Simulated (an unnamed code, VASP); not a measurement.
**One calculation of AlAg, two programs**

The input INCAR:

```
SYSTEM = AlAg
  PREC = Accurate
  ENCUT = 520
  EDIFF = 1E-6
  ISMEAR = 1
  SIGMA = 0.3
  LREAL = .FALSE.
  LASPH = .TRUE.
  NELM = 100
  ALGO = Normal
  ISIF = 2
  LWAVE = .FALSE.
  LCHARG = .FALSE.
  GGA = CA
  NBANDS = 14
```

File KPOINTS:

```
Automatic mesh
0
G
  9 9 5
  0 0 0
```

File POSCAR:

```
AlAg
1.0
    2.9263870000     -0.0365798375     -0.0365798375
   -1.4948720625      2.5526149125     -0.0133891500
   -0.0553450500     -0.0553450500      4.4276040000
Al Ag
1 1
Direct
    0.0000000000      0.0000000000      0.5000000000
    0.6666666667      0.3333333333      0.0000000000
```

Input for the unnamed code:

```yaml
crystal:
  lattice:
    - [2.926387, -0.036579837500000004, -0.036579837500000004]
    - [-1.4948720625, 2.5526149124999997, -0.013389149999999999]
    - [-0.05534505, -0.05534505, 4.427604]
  atoms:
    - { symbol: Al, position: [0.0, 0.0, 0.5] }
    - { symbol: Ag, position: [0.6666666666666666, 0.3333333333333333, 0.0] }
accuracy: low
basis:
  ecutwfc: 520.0
kpoints:
  mp_grid:
    grid: [9, 9, 5]
hamiltonian:
  xc: lda
scf:
  occupations:
    method: methfessel_paxton
    width: 0.3
  initial_density:
    normalization: atom
output:
  stress: true
```

The cell comes from a database or a generator and needn't be the stable form of this composition.

Alike in both runs: task single point; functional LDA; k mesh 9 × 9 × 5; occupations methfessel-paxton of order 1, width 0.3 eV; no spin polarisation.

|  | VASP | unnamed code |
| --- | --- | --- |
| version | VASP 6.6.1 | unnamed code |
| potentials or method | VASP PAW LDA potentials, release 64 (Al, Ag) | plane waves, PAW |
| plane-wave cutoff (eV) | 520 | 520 |
| valence electrons in the cell | 14 | 22 |

|  | VASP | unnamed code | unnamed code less VASP |
| --- | --- | --- | --- |
| pressure (GPa) | -4.6 | -4.7 | -0.17 |
| largest component of the traceless stress (GPa) | 2.57 | 2.71 | +0.141 |

The two sets of potentials don't hold the same shells in valence.
